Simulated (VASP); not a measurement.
Wanted: the native input for a VASP 6.6.1 run.

```yaml
Task: single point
Functional: PBE
Potentials_or_basis: VASP PAW PBE potentials, release 64 (Rb_sv, Cd)
Cutoff: 520 eV
k_mesh: 4 × 4 × 4
Occupations: gaussian, width 0.1 eV
Spin: no spin polarisation
Dipole_correction: no
Further_INCAR_settings: ALGO = Normal; EDIFF = 1e-07; NBANDS = 30
```

The structure of RbCd3 lies in POSCAR:

```
RbCd3
1.0
    0.0000000000      3.6264425807      3.6264425807
    3.6264425807      0.0000000000      3.6264425807
    3.6264425807      3.6264425807      0.0000000000
Rb Cd
1 3
Direct
    0.0000000000      0.0000000000      0.0000000000
    0.2500000000      0.2500000000      0.2500000000
    0.7500000000      0.7500000000      0.7500000000
    0.5000000000      0.5000000000      0.5000000000
```

The cell comes from a database or a generator and needn't be the stable form of this composition.

The cell isn't the ideal one: Na replaced by Rb, lengths x 1.054, strained and moved within the space group.

One way to write it, as run:

INCAR

```
PREC = Accurate ; ENCUT = 520
EDIFF = 1E-7 ; ISMEAR = 0
SIGMA = 0.1 ; LREAL = False
LASPH = True ; NELM = 100
ALGO = Normal ; ISIF = 2
LWAVE = False ; LCHARG = True
GGA = PE ; LELF = True
LVHAR = True ; NBANDS = 30
```

KPOINTS

```
Automatic mesh
0
Gamma
  4 4 4
```

Potentials or basis: VASP PAW PBE potentials, release 64 (Rb_sv, Cd).

Run with:

```sh
$ cat potpaw_PBE.64/Rb_sv/POTCAR potpaw_PBE.64/Cd/POTCAR > POTCAR
$ mpirun -np 1 vasp_std > vasp.out
```

It gave:

The pressure is 9.5 GPa and the band gap on the k mesh is none (metal or under the smearing width).

Caveat: the k mesh is coarse (spacing up to 0.38 Å⁻¹), so the values aren't converged.

Wall time 18 s on 1 thread of AMD EPYC 9R45 96-Core Processor (Zen 5), with other jobs on the host, peak memory 0.21 GiB.
